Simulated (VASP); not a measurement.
# VS2 in VASP: convergence with vacuum

Aim: find how far vacuum must go before the results for VS2 settle, at r2SCAN. This setting moves, with any that are tied to it; all else stays.

Program: VASP 6.6.1. These are calculated values, not measurements. Logs are shortened: lines on timing, memory, paths and dates and some standing lists are left out, and cuts for length are marked.

### Step 1. Starting point

The cell holds a slab with vacuum, 6 atoms: a = 3.269 Å, b = 3.269 Å, c = 12.987 Å, α = 90.00°, β = 90.00°, γ = 120.00°.

### Step 2. With vacuum 4

INCAR reads:

```
PREC = Accurate
ENCUT = 520
EDIFF = 1E-6
ISMEAR = 0
SIGMA = 0.02
LREAL = F
LASPH = T
NELM = 150
ALGO = Normal
ISIF = 2
LWAVE = F
LCHARG = F
ISPIN = 2
MAGMOM = 0 0 0 0 2 2
LORBIT = 11
LMAXMIX = 4
LDIPOL = T
IDIPOL = 3
DIPOL = 0.5 0.5 0.500
METAGGA = R2SCAN
LMIXTAU = T
```

KPOINTS reads:

```
regular mesh
0
Gamma
  9 9 1
```

POSCAR reads:

```
VS2
1.0
    3.2685498831      0.0000000000      0.0000000000
   -1.6342749416      2.8306472324      0.0000000000
    0.0000000000      0.0000000000     12.9874843585
S V
4 2
Direct
    0.0000000000      0.0000000000      0.1539944107
    0.3333333333      0.6666666667      0.3731394092
    0.6666666667      0.3333333333      0.6268605908
    0.0000000000      0.0000000000      0.8460055893
    0.6666666667      0.3333333333      0.2635669099
    0.3333333334      0.6666666667      0.7364330901
```

Potentials or basis: VASP PAW PBE potentials, release 64 (S, V_sv).

Run with:

```bash
$ cat potpaw_PBE.64/S/POTCAR potpaw_PBE.64/V_sv/POTCAR > POTCAR
$ mpirun -np 1 vasp_std > vasp.out
```

It took 5.4 min on 1 thread of AMD EPYC 9R45 (Zen 5), shared host; peak memory 0.3 GiB.

Results:

- Free energy: -66.3741 eV
- Largest force: 0.044 eV/Å
- Band gap on the k mesh: 0.12 eV, indirect (least direct gap 0.22 eV)
- Net moment: 2.00 μB per cell
- Site moments: S -0.12; V +1.19 μB
- Valence electrons inside the program's atomic spheres: S 3.73; V 11.45

### Step 3. With vacuum 6

INCAR is that of step 2.

KPOINTS is that of step 2.

POSCAR reads:

```
VS2
1.0
    3.2685498831      0.0000000000      0.0000000000
   -1.6342749416      2.8306472324      0.0000000000
    0.0000000000      0.0000000000     14.9874843585
S V
4 2
Direct
    0.0000000000      0.0000000000      0.2001670146
    0.3333333333      0.6666666667      0.3900682797
    0.6666666667      0.3333333333      0.6099317203
    0.0000000000      0.0000000000      0.7998329854
    0.6666666667      0.3333333333      0.2951176471
    0.3333333334      0.6666666667      0.7048823529
```

Potentials or basis: VASP PAW PBE potentials, release 64 (S, V_sv).

Run with:

```bash
$ cat potpaw_PBE.64/S/POTCAR potpaw_PBE.64/V_sv/POTCAR > POTCAR
$ mpirun -np 1 vasp_std > vasp.out
```

Wall time 7.4 min (1 thread of AMD EPYC 9R45 (Zen 5), shared host); peak memory 0.34 GiB.

Results:

| Item | Value |
| --- | --- |
| Free energy | -66.3623 eV |
| Largest force | 0.043 eV/Å |
| Band gap on the k mesh | 0.16 eV, indirect (least direct gap 0.25 eV) |
| Net moment | 2.00 μB per cell |
| Site moments | S -0.12; V +1.19 μB |
| Valence electrons inside the program's atomic spheres | S 3.73; V 11.45 |

### Step 4. With vacuum 8

INCAR is that of step 3.

KPOINTS is that of step 3.

POSCAR reads:

```
VS2
1.0
    3.2685498831      0.0000000000      0.0000000000
   -1.6342749416      2.8306472324      0.0000000000
    0.0000000000      0.0000000000     16.9874843585
S V
4 2
Direct
    0.0000000000      0.0000000000      0.2354674721
    0.3333333333      0.6666666667      0.4030109518
    0.6666666667      0.3333333333      0.5969890482
    0.0000000000      0.0000000000      0.7645325279
    0.6666666667      0.3333333333      0.3192392120
    0.3333333334      0.6666666667      0.6807607880
```

Run with:

```bash
$ cat potpaw_PBE.64/S/POTCAR potpaw_PBE.64/V_sv/POTCAR > POTCAR
$ mpirun -np 1 vasp_std > vasp.out
```

It took 10 min on 1 thread of AMD EPYC 9R45 (Zen 5), shared host; peak memory 0.38 GiB.

Results:

- Free energy: -66.3618 eV
- Largest force: 0.044 eV/Å
- Band gap on the k mesh: 0.16 eV, indirect (least direct gap 0.25 eV)
- Net moment: 2.00 μB per cell
- Site moments: S -0.12; V +1.19 μB
- Valence electrons inside the program's atomic spheres: S 3.73; V 11.45

### Step 5. With vacuum 10

INCAR is that of step 4.

KPOINTS is that of step 4.

POSCAR reads:

```
VS2
1.0
    3.2685498831      0.0000000000      0.0000000000
   -1.6342749416      2.8306472324      0.0000000000
    0.0000000000      0.0000000000     18.9874843585
S V
4 2
Direct
    0.0000000000      0.0000000000      0.2633313558
    0.3333333333      0.6666666667      0.4132270548
    0.6666666667      0.3333333333      0.5867729452
    0.0000000000      0.0000000000      0.7366686442
    0.6666666667      0.3333333333      0.3382792053
    0.3333333334      0.6666666667      0.6617207947
```

Run with:

```bash
$ cat potpaw_PBE.64/S/POTCAR potpaw_PBE.64/V_sv/POTCAR > POTCAR
$ mpirun -np 1 vasp_std > vasp.out
```

It took 14 min on 1 thread of AMD EPYC 9R45 (Zen 5), shared host; peak memory 0.41 GiB.

What came out:

| Item | Value |
| --- | --- |
| Free energy | -66.3619 eV |
| Largest force | 0.044 eV/Å |
| Band gap on the k mesh | 0.16 eV, indirect (least direct gap 0.25 eV) |
| Net moment | 2.00 μB per cell |
| Site moments | S -0.12; V +1.19 μB |
| Valence electrons inside the program's atomic spheres | S 3.73; V 11.45 |

### Step 6. With vacuum 12

INCAR is that of step 5.

KPOINTS is that of step 5.

POSCAR reads:

```
VS2
1.0
    3.2685498831      0.0000000000      0.0000000000
   -1.6342749416      2.8306472324      0.0000000000
    0.0000000000      0.0000000000     20.9874843585
S V
4 2
Direct
    0.0000000000      0.0000000000      0.2858846681
    0.3333333333      0.6666666667      0.4214960730
    0.6666666667      0.3333333333      0.5785039270
    0.0000000000      0.0000000000      0.7141153319
    0.6666666667      0.3333333333      0.3536903706
    0.3333333334      0.6666666667      0.6463096294
```

Potentials or basis: VASP PAW PBE potentials, release 64 (S, V_sv).

Run with:

```bash
$ cat potpaw_PBE.64/S/POTCAR potpaw_PBE.64/V_sv/POTCAR > POTCAR
$ mpirun -np 1 vasp_std > vasp.out
```

Wall time 17 min (1 thread of AMD EPYC 9R45 (Zen 5), shared host); peak memory 0.45 GiB.

What came out:

```yaml
Free_energy: -66.3614 eV
Largest_force: 0.044 eV/Å
Band_gap_on_the_k_mesh: 0.16 eV, indirect (least direct gap 0.25 eV)
Net_moment: 2.00 μB per cell
Site_moments: S -0.12; V +1.19 μB
Valence_electrons_inside_the_program's_atomic_spheres: S 3.73; V 11.45
```

### Step 7. With vacuum 15

INCAR is that of step 6.

KPOINTS is that of step 6.

POSCAR reads:

```
VS2
1.0
    3.2685498831      0.0000000000      0.0000000000
   -1.6342749416      2.8306472324      0.0000000000
    0.0000000000      0.0000000000     23.9874843585
S V
4 2
Direct
    0.0000000000      0.0000000000      0.3126630491
    0.3333333333      0.6666666667      0.4313141839
    0.6666666667      0.3333333333      0.5686858161
    0.0000000000      0.0000000000      0.6873369509
    0.6666666667      0.3333333333      0.3719886165
    0.3333333334      0.6666666667      0.6280113835
```

Run with:

```bash
$ cat potpaw_PBE.64/S/POTCAR potpaw_PBE.64/V_sv/POTCAR > POTCAR
$ mpirun -np 1 vasp_std > vasp.out
```

It took 19 min on 1 thread of AMD EPYC 9R45 (Zen 5), shared host; peak memory 0.5 GiB.

Results:

- Free energy: -66.3611 eV
- Largest force: 0.044 eV/Å
- Band gap on the k mesh: 0.16 eV, indirect (least direct gap 0.25 eV)
- Net moment: 2.00 μB per cell
- Site moments: S -0.12; V +1.19 μB
- Valence electrons inside the program's atomic spheres: S 3.73; V 11.45

### Step 8. With vacuum 20

INCAR is that of step 7.

KPOINTS is that of step 7.

POSCAR reads:

```
VS2
1.0
    3.2685498831      0.0000000000      0.0000000000
   -1.6342749416      2.8306472324      0.0000000000
    0.0000000000      0.0000000000     28.9874843585
S V
4 2
Direct
    0.0000000000      0.0000000000      0.3449764690
    0.3333333333      0.6666666667      0.4431616791
    0.6666666667      0.3333333333      0.5568383209
    0.0000000000      0.0000000000      0.6550235310
    0.6666666667      0.3333333333      0.3940690740
    0.3333333334      0.6666666667      0.6059309260
```

Potentials or basis: VASP PAW PBE potentials, release 64 (S, V_sv).

Run with:

```bash
$ cat potpaw_PBE.64/S/POTCAR potpaw_PBE.64/V_sv/POTCAR > POTCAR
$ mpirun -np 1 vasp_std > vasp.out
```

OUTCAR:

```text
PREC = Accurate
   ENCUT = 520
   EDIFF = 1E-6
   ISMEAR = 0
   LREAL = F
   LASPH = T
   NELM = 150
   ISIF = 2
   ISPIN = 2
   LORBIT = 11
   METAGGA = R2SCAN

 ion  position               nearest neighbor table
   1  0.000  0.000  0.345-   5 2.36   5 2.36   5 2.36
   2  0.333  0.667  0.443-   5 2.36   5 2.36   5 2.36
   3  0.667  0.333  0.557-   6 2.36   6 2.36   6 2.36
   4  0.000  0.000  0.655-   6 2.36   6 2.36   6 2.36
   5  0.667  0.333  0.394-   1 2.36   1 2.36   1 2.36   2 2.36   2 2.36   2 2.36
   6  0.333  0.667  0.606-   4 2.36   4 2.36   4 2.36   3 2.36   3 2.36   3 2.36

  LATTYP: Found a hexagonal cell.
 ALAT       =     3.2685498831
 C/A-ratio  =     8.8686069955

  Lattice vectors:

 A1 = (   3.2685498831,   0.0000000000,   0.0000000000)
 A2 = (  -1.6342749416,   2.8306472324,   0.0000000000)
 A3 = (   0.0000000000,   0.0000000000,  28.9874843585)

Analysis of symmetry for initial positions (statically):
=====================================================================
 Subroutine PRICEL returns:
 Original cell was already a primitive cell.

 Routine SETGRP: Setting up the symmetry group for a
 hexagonal supercell.

 Subroutine GETGRP returns: Found 12 space group operations
 (whereof 12 operations were pure point group operations)
 out of a pool of 24 trial point group operations.

The static configuration has the point symmetry D_3d.

Analysis of symmetry for dynamics (positions and initial velocities):
=====================================================================
 Subroutine PRICEL returns:
 Original cell was already a primitive cell.

 Routine SETGRP: Setting up the symmetry group for a
 hexagonal supercell.

 Subroutine GETGRP returns: Found 12 space group operations
 (whereof 12 operations were pure point group operations)
 out of a pool of 24 trial point group operations.

The dynamic configuration has the point symmetry D_3d.

Analysis of structural, dynamic, and magnetic symmetry:
=====================================================================
 Subroutine PRICEL returns:
 Original cell was already a primitive cell.

 Routine SETGRP: Setting up the symmetry group for a
 hexagonal supercell.

 Subroutine GETGRP returns: Found 12 space group operations
 (whereof 12 operations were pure point group operations)
 out of a pool of 24 trial point group operations.

The overall configuration has the point symmetry D_3d.

 Subroutine INISYM returns: Found 12 space group operations
 (whereof 12 operations are pure point group operations),
 and found     1 'primitive' translations

----------------------------------------------------------------------------------------

                                     Primitive cell

  volume of cell :     268.1954

  direct lattice vectors                    reciprocal lattice vectors
     3.268549883  0.000000000  0.000000000     0.305946073  0.176638047  0.000000000
    -1.634274942  2.830647232  0.000000000     0.000000000  0.353276095  0.000000000
     0.000000000  0.000000000 28.987484359     0.000000000  0.000000000  0.034497647

  length of vectors
     3.268549883  3.268549883 28.987484359     0.353276095  0.353276095  0.034497647

  position of ions in fractional coordinates (direct lattice)
     0.000000000  0.000000000  0.344976469
     0.333333333  0.666666667  0.443161679
     0.666666667  0.333333333  0.556838321
     0.000000000  0.000000000  0.655023531
     0.666666667  0.333333333  0.394069074
[... 79 lines left out ...]
   PSTRESS=    0.0 pullay stress
   NELECT =      50.0000    total number of electrons
   NUPDOWN=      -1.0000    fix difference up-down
   EMIN   =  10.00;   EMAX   =-10.00  energy-range for DOS
   EFERMI =   0.00;   METHOD = LEGACY
   ISMEAR =     0;   SIGMA  =   0.02  broadening in eV -4-tet -1-fermi 0-gaus
   EFERMI_NEDOS =   21; number of points for ismear=-14 and -15
   IALGO  =     38    algorithm
   IMIX   =      4    mixing-type and parameters
     AMIX     =   0.40;   BMIX     =  1.00
     AMIX_MAG =   1.60;   BMIX_MAG =  1.00
  volume/ion in A,a.u.               =      44.70       301.65
  Fermi-wavevector in a.u.,A,eV,Ry     =   0.935221  1.767312 11.900183  0.874639
  Thomas-Fermi vector in A             =   2.062106
   LORBIT       =     11    0 simple, 1 ext, 2 COOP (PROOUT), +10 PAW based schemes
   METAGGA = R2SCAN    functional components
   LHFCALC =     F    Hartree Fock is set to
   AEXX    =    0.0000 exact exchange contribution
   IVDW    =     0    specifies the selected vdW correction
   LEPSILON=     F    determine dielectric tensor
   LRPA    =     F    only Hartree local field effects (RPA)
 spin polarized calculation
 Gauss-broadening in eV      SIGMA  =   0.02
  energy-cutoff  :      520.00
  volume of cell :      268.20
 maximum number of plane-waves:      7276
   NGX = 13   NGY = 13   NGZ =107

 dipolmoment           0.000000      0.000000     -0.000000 electrons x Angstroem

 number of electron      49.9999987 magnetization       1.9999965

 dipolmoment           0.000000      0.000000      0.000000 electrons x Angstroem

 Free energy of the ion-electron system (eV)
  ---------------------------------------------------
  ext. energy  EPLUGINS =         0.00000000
  ---------------------------------------------------
  free energy    TOTEN  =       -66.36107894 eV

  energy without entropy =      -66.36107894  energy(sigma->0) =      -66.36107894

 E-fermi :  -1.0638     XC(G=0):  -4.6708

 val. band max:       -1.1443382425   @ k =   0.0000   0.0000   0.0000
 cond. band min:      -0.9806922678   @ k =   0.4444   0.0000   0.0000
 fundamental gap:      0.1636459747
 Fermi energy:        -1.0637939668

 spin component 1

 k-point     1 :       0.0000    0.0000    0.0000
  band No.  band energies     occupation
      1     -69.3415      1.00000
      2     -69.3415      1.00000
      3     -42.0253      1.00000
      4     -42.0253      1.00000
      5     -42.0253      1.00000
      6     -42.0253      1.00000
[... 409 lines left out ...]
     31       1.2969      0.00000
     32       1.4534      0.00000
 Fermi energy:        -1.0637939668

 spin component 2

 k-point     1 :       0.0000    0.0000    0.0000
  band No.  band energies     occupation
      1     -67.7820      1.00000
      2     -67.7820      1.00000
      3     -40.5679      1.00000
      4     -40.5679      1.00000
      5     -40.5679      1.00000
      6     -40.5679      1.00000
[... 409 lines left out ...]
     31       1.8277      0.00000
     32       2.0093      0.00000

------------------------ aborting loop because EDIFF is reached ----------------------------------------

 vacuum level on the upper side and lower side of the slab       (xc-potential included)         0.011         0.011

  FORCE on cell =-STRESS in cart. coord.  units (eV):
  Direction    XX          YY          ZZ          XY          YZ          ZX
  --------------------------------------------------------------------------------------
  -------------------------------------------------------------------------------------
  Total       -0.2446690     -0.2446690     -0.1812158      0.0000000      0.0000000     -0.0000000
  in kB       -1.4616323     -1.4616323     -1.0825679      0.0000000      0.0000000     -0.0000000
  external PRESSURE =      -1.3352775 kB  Pullay stress =       0.0000000 kB

 VOLUME and BASIS-vectors are now :
 -----------------------------------------------------------------------------
  energy-cutoff  :      520.00
  volume of cell :      268.20
      direct lattice vectors                 reciprocal lattice vectors
     3.268549883  0.000000000  0.000000000     0.305946073  0.176638047  0.000000000
    -1.634274942  2.830647232  0.000000000     0.000000000  0.353276095  0.000000000
     0.000000000  0.000000000 28.987484359     0.000000000  0.000000000  0.034497647

 POSITION                                       TOTAL-FORCE (eV/Angst)
 -----------------------------------------------------------------------------------
      0.00000      0.00000     10.00000        -0.000000      0.000000      0.023636
     -0.00000      1.88710     12.84614         0.000000      0.000000     -0.044130
      1.63427      0.94355     16.14134         0.000000      0.000000      0.044130
      0.00000      0.00000     18.98748        -0.000000      0.000000     -0.023636
      1.63427      0.94355     11.42307        -0.000000      0.000000      0.016743
      0.00000      1.88710     17.56441         0.000000     -0.000000     -0.016743
 -----------------------------------------------------------------------------------
    total drift:                               -0.000001     -0.000000      0.000000

  FREE ENERGIE OF THE ION-ELECTRON SYSTEM (eV)
  ---------------------------------------------------
  free  energy   TOTEN  =       -66.3610789447 eV

  energy  without entropy=      -66.3610789447  energy(sigma->0) =      -66.36107894

 vacuum level on the upper side and lower side of the slab         4.626         4.626

 total charge

# of ion       s       p       d       tot
------------------------------------------
    1        1.353   2.376   0.000   3.729
    2        1.354   2.373   0.000   3.727
    3        1.354   2.373   0.000   3.727
    4        1.353   2.376   0.000   3.729
    5        2.249   6.248   2.952  11.450
    6        2.249   6.248   2.952  11.450
--------------------------------------------------
tot          9.912  21.994   5.905  37.811

 magnetization (x)

# of ion       s       p       d       tot
------------------------------------------
    1       -0.004  -0.120   0.000  -0.124
    2       -0.004  -0.121   0.000  -0.125
    3       -0.004  -0.121   0.000  -0.125
    4       -0.004  -0.120   0.000  -0.124
    5        0.022   0.010   1.156   1.188
    6        0.022   0.010   1.156   1.188
--------------------------------------------------
tot          0.028  -0.461   2.312   1.878
```

Run time: 25 min. Hardware: 1 thread of AMD EPYC 9R45 (Zen 5), shared host; peak memory 0.59 GiB.

What came out:

```yaml
Free_energy: -66.3611 eV
Largest_force: 0.044 eV/Å
Band_gap_on_the_k_mesh: 0.16 eV, indirect (least direct gap 0.25 eV)
Net_moment: 2.00 μB per cell
Site_moments: S -0.12; V +1.19 μB
Valence_electrons_inside_the_program's_atomic_spheres: S 3.73; V 11.45
```

### Step 9. Result

```csv
vacuum,"energy less the tightest run, at zero smearing (meV/atom)",gap on the mesh (eV),SCF cycles,CPU time (s),peak memory (GiB)
4,-2.17,0.121,23,320,0.3
6,-0.20,0.164,30,440,0.34
8,-0.13,0.163,36,610,0.38
10,-0.14,0.164,45,850,0.41
12,-0.05,0.164,48,1000,0.45
15,0.00,0.164,46,1100,0.5
20,0.00,0.164,51,1500,0.59
```

Against the tightest run, the energy stays within 1 meV/atom from 6 on; the gap on the mesh stays within 0.01 eV from 6 on. The tightest run that finished is the yardstick and may itself not be fully converged.

Caveats: the PAW data sets were made with another functional, which shifts forces and pressure a little.
